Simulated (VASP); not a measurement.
MgCdS2, 4 atoms in the cell. Symmetry: P4/mmm, No. 123, tetragonal system. The conventional cell has a = 3.808 Å, b = 3.808 Å, c = 5.386 Å, α = 90.00°, β = 90.00°, γ = 90.00°. Cd (site symmetry 4/mmm) has 6 S at 2.69 Å as nearest neighbours. Around S (site symmetry 4/mmm) lie 4 Cd at 2.69 Å and 2 Mg at 2.69 Å. S (site symmetry 4/mmm) is surrounded by 4 Mg at 2.69 Å and 2 Cd at 2.69 Å. Mg (site symmetry 4/mmm) is surrounded by 6 S at 2.69 Å. The cell comes from a database or a generator and needn't be the stable form of this composition.

| Item | Value |
| --- | --- |
| Program | VASP 6.6.1 |
| Task | evGW0 quasiparticle levels |
| Functional | PBEsol |
| Potentials or basis | VASP PAW PBE potentials, release 64 (Cd_GW, S_GW, Mg_GW) |
| Cutoff | 500 eV |
| k mesh | 4 × 4 × 2 |
| Occupations | gaussian, width 0.01 eV |
| Spin | no spin polarisation |
| Ladder | free |
| GW scheme | evGW0 |
| GW iterations | 4 |
| Cutoff of the response function | 150 |
| Frequency points | 50 |
| Empty bands | 325 |
| Further INCAR settings | ALGO = EVGW0; EDIFF = 1e-08; NBANDS = 338 |

Potentials or basis: VASP PAW PBE potentials, release 64 (Cd_GW, S_GW, Mg_GW).

Command:

```sh
$ cat potpaw_PBE.64/Cd_GW/POTCAR potpaw_PBE.64/S_GW/POTCAR potpaw_PBE.64/Mg_GW/POTCAR > POTCAR
$ cp INCAR.step1 INCAR
$ mpirun -np 4 vasp_std > vasp.out
$ cp INCAR.step2 INCAR
$ mpirun -np 4 vasp_std > vasp.out
$ cp INCAR.step3 INCAR
$ mpirun -np 4 vasp_std > vasp.out
```

Hardware: 4 MPI ranks on Intel(R) Xeon(R) Platinum 8488C (Sapphire Rapids) (shared host).

Problem. How long does it take, and how much memory?

Solution. It took 12 min on 4 MPI ranks on Intel(R) Xeon(R) Platinum 8488C (Sapphire Rapids), on a shared host, peak memory 1.4 GiB a rank. 
